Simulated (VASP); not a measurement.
# LiCd (I4_1/amd) in VASP: single point with r2SCAN

Aim: the single point of LiCd with r2SCAN.

Program: VASP 6.6.1. These are calculated values, not measurements. Logs are shortened: lines on timing, memory, paths and dates and some standing lists are left out, and cuts for length are marked.

**1. The cell of the first run**

Symmetry: I4_1/amd, No. 141, tetragonal system. Conventional cell: a = 4.717 Å, b = 4.717 Å, c = 6.772 Å, α = 90.00°, β = 90.00°, γ = 90.00°. Li (site symmetry -4m2) has 4 Li at 2.90 Å and 10 Cd at 2.90 to 3.39 Å within 3.8 Å. Cd (site symmetry -4m2) has 10 Li at 2.90 to 3.39 Å and 4 Cd at 2.90 Å within 3.8 Å.

**2. Single point, r2SCAN (strain +0.0150 x Voigt [0, 1, 0, 0, 0, 0])**

Contents of POSCAR:

```
LiCd
1.0
    0.0000000000      3.3857833929      3.3357471851
    3.3357471851      0.0000000000      3.3357471851
    3.3357471851      3.3857833929      0.0000000000
Li Cd
2 2
Direct
    0.2500000000      0.2500000000      0.2500000000
    0.0000000000      0.0000000000      0.0000000000
    0.7500000000      0.7500000000      0.7500000000
    0.5000000000      0.5000000000      0.5000000000
```

Contents of INCAR.step1:

```
SYSTEM = LiCd
ALGO = Normal
EDIFF = 1E-4
ENCUT = 520
GGA = PE
ISMEAR = 0
LASPH = .TRUE.
LCHARG = .FALSE.
LREAL = .FALSE.
LWAVE = .TRUE.
NBANDS = 23
NELM = 80
PREC = Accurate
SIGMA = 0.15
```

Contents of INCAR.step2:

```
SYSTEM = LiCd
ALGO = Normal
EDIFF = 1E-7
ENCUT = 520
ISIF = 2
ISMEAR = 0
ISTART = 1
LASPH = .TRUE.
LCHARG = .FALSE.
LMIXTAU = .TRUE.
LREAL = .FALSE.
LWAVE = .FALSE.
METAGGA = R2SCAN
NBANDS = 23
NELM = 80
PREC = Accurate
SIGMA = 0.15
```

Contents of KPOINTS:

```
k-points
0
G
  12 12 12
  0 0 0
```

Potentials or basis: VASP PAW PBE potentials, release 64 (Li_sv, Cd).

Run with:

```sh
$ cat potpaw_PBE.64/Li_sv/POTCAR potpaw_PBE.64/Cd/POTCAR > POTCAR
$ cp INCAR.step1 INCAR
$ mpirun -np 1 vasp_std > vasp.out
$ cp INCAR.step2 INCAR
$ mpirun -np 1 vasp_std > vasp.out
```

OUTCAR:

```text
SYSTEM = LiCd
   EDIFF = 1E-7
   ENCUT = 520
   ISIF = 2
   ISMEAR = 0
   ISTART = 1
   LASPH = .TRUE.
   LREAL = .FALSE.
   METAGGA = R2SCAN
   NELM = 80
   PREC = Accurate

 ion  position               nearest neighbor table
   1  0.250  0.250  0.250-   4 2.90   4 2.90   4 2.90   4 2.90
   2  0.000  0.000  0.000-   3 2.90   3 2.90   3 2.90   3 2.90
   3  0.750  0.750  0.750-   4 2.90   4 2.90   4 2.90   2 2.90   2 2.90   2 2.90   4 2.90   2 2.90

   4  0.500  0.500  0.500-   1 2.90   1 2.90   1 2.90   3 2.90   3 2.90   3 2.90   3 2.90   1 2.90

  LATTYP: Found a body centered tetragonal cell.
 ALAT       =     4.7174589098
 C/A-ratio  =     1.4354267658

  Lattice vectors:

 A1 = (   0.0000000000,  -3.3857833929,   3.3357471851)
 A2 = (   0.0000000000,  -3.3857833929,  -3.3357471851)
 A3 = (   3.3357471851,   3.3857833929,   0.0000000000)

Analysis of symmetry for initial positions (statically):
=====================================================================
 Subroutine PRICEL returns:
 Original cell was already a primitive cell.

 Routine SETGRP: Setting up the symmetry group for a
 body centered tetragonal supercell.

 Subroutine GETGRP returns: Found 16 space group operations
 (whereof  8 operations were pure point group operations)
 out of a pool of 16 trial point group operations.

The static configuration has the point symmetry D_2d.
 The point group associated with its full space group is D_4h.

Analysis of symmetry for dynamics (positions and initial velocities):
=====================================================================
 Subroutine PRICEL returns:
 Original cell was already a primitive cell.

 Routine SETGRP: Setting up the symmetry group for a
 body centered tetragonal supercell.

 Subroutine GETGRP returns: Found 16 space group operations
 (whereof  8 operations were pure point group operations)
 out of a pool of 16 trial point group operations.

The dynamic configuration has the point symmetry D_2d.
 The point group associated with its full space group is D_4h.

 Subroutine INISYM returns: Found 16 space group operations
 (whereof  8 operations are pure point group operations),
 and found     1 'primitive' translations

----------------------------------------------------------------------------------------

                                     Primitive cell

  volume of cell :      75.3486

  direct lattice vectors                    reciprocal lattice vectors
     0.000000000  3.385783393  3.335747185    -0.149891455  0.147676311  0.149891455
     3.335747185  0.000000000  3.335747185     0.149891455 -0.147676311  0.149891455
     3.335747185  3.385783393  0.000000000     0.149891455  0.147676311 -0.149891455

  length of vectors
     4.752971541  4.717458910  4.752971541     0.258347033  0.258347033  0.258347033

  position of ions in fractional coordinates (direct lattice)
     0.250000000  0.250000000  0.250000000
     0.000000000  0.000000000  0.000000000
     0.750000000  0.750000000  0.750000000
     0.500000000  0.500000000  0.500000000

  ion indices of the primitive-cell ions
   primitive index   ion index
                 1           1
                 2           2
                 3           3
                 4           4

----------------------------------------------------------------------------------------

 KPOINTS: k-points

Automatic generation of k-mesh.
 Grid dimensions read from file:
 generate k-points for:   12   12   12

 Generating k-lattice:

  Cartesian coordinates                     Fractional coordinates (reciprocal lattice)
    -0.012490955  0.012306359  0.012490955     0.083333333  0.000000000 -0.000000000
     0.012490955 -0.012306359  0.012490955     0.000000000  0.083333333  0.000000000
     0.012490955  0.012306359 -0.012490955    -0.000000000  0.000000000  0.083333333

  Length of vectors
     0.021528919  0.021528919  0.021528919

  Shift w.r.t. Gamma in fractional coordinates (k-lattice)
     0.000000000  0.000000000  0.000000000

 Subroutine IBZKPT returns following result:
 ===========================================

 Found    163 irreducible k-points:

 Following reciprocal coordinates:
            Coordinates               Weight
  0.000000  0.000000  0.000000      1.000000
  0.083333  0.000000 -0.000000      8.000000
  0.166667  0.000000  0.000000      8.000000
  0.250000  0.000000 -0.000000      8.000000
  0.333333  0.000000  0.000000      8.000000
  0.416667  0.000000  0.000000      8.000000
[... 16 lines left out ...]
  0.500000  0.166667 -0.000000     16.000000
 -0.416667  0.166667  0.000000     16.000000
 [... further k-points ...]
   k-points           NKPTS =    163   k-points in BZ     NKDIM =    163   number of bands    NBANDS=     23
   number of dos      NEDOS =    301   number of ions     NIONS =      4
   total plane-waves  NPLWV =  46656
   dimension x,y,z NGX =    36 NGY =   36 NGZ =   36
   dimension x,y,z NGXF=    72 NGYF=   72 NGZF=   72
   ions per type =               2   2
   NGX,Y,Z   is equivalent  to a cutoff of  12.59, 12.69, 12.59 a.u.
   NGXF,Y,Z  is equivalent  to a cutoff of  25.18, 25.37, 25.18 a.u.
 SYSTEM =  LiCd
   PREC   = accura    normal or accurate (medium, high low for compatibility)
   ISTART =      1    job   : 0-new  1-cont  2-samecut
   ICHARG =      0    charge: 1-file 2-atom 10-const
   ISPIN  =      1    spin polarized calculation?
   LNONCOLLINEAR =      F non collinear calculations
   LSORBIT =      F    spin-orbit coupling
   LASPH  =      T    aspherical Exc in radial PAW
   ENCUT  =  520.0 eV  38.22 Ry    6.18 a.u.   8.84  8.77  8.84*2*pi/ulx,y,z
   NELM   =     80;   NELMIN=  2; NELMDL=  0     # of ELM steps
   EDIFF  = 0.1E-06   stopping-criterion for ELM
   LREAL  =      F    real-space projection
   EDIFFG = 0.1E-05   stopping-criterion for IOM
   NSW    =      0    number of steps for IOM
   IBRION =     -1    ionic relax: 0-MD 1-quasi-New 2-CG
   NFREE  =      0    steps in history (QN), initial steepest desc. (CG)
   ISIF   =      2    stress and relaxation
   ISYM   =      2    0-nonsym 1-usesym 2-fastsym
   POTIM  = 0.5000    time-step for ionic-motion
   TEBEG  =    0.0;   TEEND  =   0.0 temperature during run
   PSTRESS=    0.0 pullay stress
   NELECT =      30.0000    total number of electrons
   NUPDOWN=      -1.0000    fix difference up-down
   EMIN   =  10.00;   EMAX   =-10.00  energy-range for DOS
   EFERMI =   0.00;   METHOD = LEGACY
   ISMEAR =     0;   SIGMA  =   0.15  broadening in eV -4-tet -1-fermi 0-gaus
   EFERMI_NEDOS =   21; number of points for ismear=-14 and -15
   IALGO  =     38    algorithm
   IMIX   =      4    mixing-type and parameters
     AMIX     =   0.40;   BMIX     =  1.00
     AMIX_MAG =   1.60;   BMIX_MAG =  1.00
  volume/ion in A,a.u.               =      18.84       127.12
  Fermi-wavevector in a.u.,A,eV,Ry     =   1.204361  2.275913 19.735061  1.450486
  Thomas-Fermi vector in A             =   2.340089
   LORBIT       =      0    0 simple, 1 ext, 2 COOP (PROOUT), +10 PAW based schemes
   METAGGA = R2SCAN    functional components
   LHFCALC =     F    Hartree Fock is set to
   AEXX    =    0.0000 exact exchange contribution
   IVDW    =     0    specifies the selected vdW correction
   LEPSILON=     F    determine dielectric tensor
   LRPA    =     F    only Hartree local field effects (RPA)
 non-spin polarized calculation
 Gauss-broadening in eV      SIGMA  =   0.15
  energy-cutoff  :      520.00
  volume of cell :       75.35
 maximum number of plane-waves:      2052
   NGX = 17   NGY = 17   NGZ = 17

 number of electron      30.0000014 magnetization

 Free energy of the ion-electron system (eV)
  ---------------------------------------------------
  ext. energy  EPLUGINS =         0.00000000
  ---------------------------------------------------
  free energy    TOTEN  =       -46.07317720 eV

  energy without entropy =      -46.05579951  energy(sigma->0) =      -46.06448836

 E-fermi :   1.9958     XC(G=0): -10.2655

 val. band max:        1.9935446219   @ k =  -0.1667   0.0833   0.0000
 cond. band min:       2.0001525452   @ k =  -0.3333   0.3333   0.0000
 fundamental gap:      0.0066079234
 Fermi energy:         1.9958210769

 k-point     1 :       0.0000    0.0000    0.0000
  band No.  band energies     occupation
      1     -46.1802      2.00000
      2     -46.1585      2.00000
      3      -7.4131      2.00000
      4      -7.4131      2.00000
      5      -7.4008      2.00000
      6      -7.3880      2.00000
[... 15 lines left out ...]
     22       7.8025      0.00000
     23       7.8029      0.00000

 k-point     2 :       0.0833    0.0000   -0.0000
  band No.  band energies     occupation
      1     -46.1799      2.00000
      2     -46.1588      2.00000
      3      -7.4437      2.00000
      4      -7.4405      2.00000
      5      -7.4062      2.00000
      6      -7.3447      2.00000
[... 15 lines left out ...]
     22       7.5179      0.00000
     23       8.0870      0.00000

 k-point     3 :       0.1667    0.0000    0.0000
  band No.  band energies     occupation
      1     -46.1791      2.00000
      2     -46.1596      2.00000
      3      -7.4734      2.00000
      4      -7.4681      2.00000
      5      -7.3993      2.00000
      6      -7.2985      2.00000
[... 15 lines left out ...]
     22       7.7747      0.00000
     23       9.1551      0.00000
[... 495 lines left out ...]
 k-point    23 :       0.5000    0.1667   -0.0000
  band No.  band energies     occupation
      1     -46.1739      2.00000
      2     -46.1647      2.00000
      3      -7.5404      2.00000
      4      -7.4676      2.00000
      5      -7.3673      2.00000
      6      -7.2134      2.00000
[... 15 lines left out ...]
     22      11.5033      0.00000
     23      12.4999      0.00000

 k-point    24 :      -0.4167    0.1667    0.0000
  band No.  band energies     occupation
      1     -46.1738      2.00000
      2     -46.1648      2.00000
      3      -7.5322      2.00000
      4      -7.4915      2.00000
      5      -7.3422      2.00000
      6      -7.2223      2.00000
[... 15 lines left out ...]
     22      10.1301      0.00000
     23      11.6791      0.00000

 [... further k-points ...]

------------------------ aborting loop because EDIFF is reached ----------------------------------------

  FORCE on cell =-STRESS in cart. coord.  units (eV):
  Direction    XX          YY          ZZ          XY          YZ          ZX
  --------------------------------------------------------------------------------------
  -------------------------------------------------------------------------------------
  Total       -0.2760406     -0.3648337     -0.2760406     -0.0000000     -0.0000000      0.0000000
  in kB       -5.8695941     -7.7576495     -5.8695941     -0.0000000     -0.0000000      0.0000000
  external PRESSURE =      -6.4989459 kB  Pullay stress =       0.0000000 kB

 VOLUME and BASIS-vectors are now :
 -----------------------------------------------------------------------------
  energy-cutoff  :      520.00
  volume of cell :       75.35
      direct lattice vectors                 reciprocal lattice vectors
     0.000000000  3.385783393  3.335747185    -0.149891455  0.147676311  0.149891455
     3.335747185  0.000000000  3.335747185     0.149891455 -0.147676311  0.149891455
     3.335747185  3.385783393  0.000000000     0.149891455  0.147676311 -0.149891455

 POSITION                                       TOTAL-FORCE (eV/Angst)
 -----------------------------------------------------------------------------------
      1.66787      1.69289      1.66787        -0.000000      0.000000     -0.000000
      0.00000      0.00000      0.00000        -0.000000     -0.000000     -0.000000
      5.00362      5.07868      5.00362        -0.000000     -0.000000     -0.000000
      3.33575      3.38578      3.33575         0.000000     -0.000000      0.000000
 -----------------------------------------------------------------------------------
    total drift:                                0.000000      0.000000      0.000000

  FREE ENERGIE OF THE ION-ELECTRON SYSTEM (eV)
  ---------------------------------------------------
  free  energy   TOTEN  =       -46.0731772045 eV

  energy  without entropy=      -46.0557995118  energy(sigma->0) =      -46.06448836
```

Run time: 25 min. Hardware: 1 thread of Oxide Virtual Turin-like, shared host; peak memory 0.35 GiB.

Results:

* Free energy: -46.0732 eV
* Band gap on the k mesh: zero (bands 15 and 16 overlap by 4.95 eV)

Caveat: the cell differs from its parent crystal (strain +0.0150 x Voigt [0, 1, 0, 0, 0, 0]); the cutoff is under 1.25 times the usual one of these potentials, so pressure, stress and relaxed cells hold a basis-set (Pulay) error; the PAW data sets were made with another functional, which shifts forces and pressure a little.
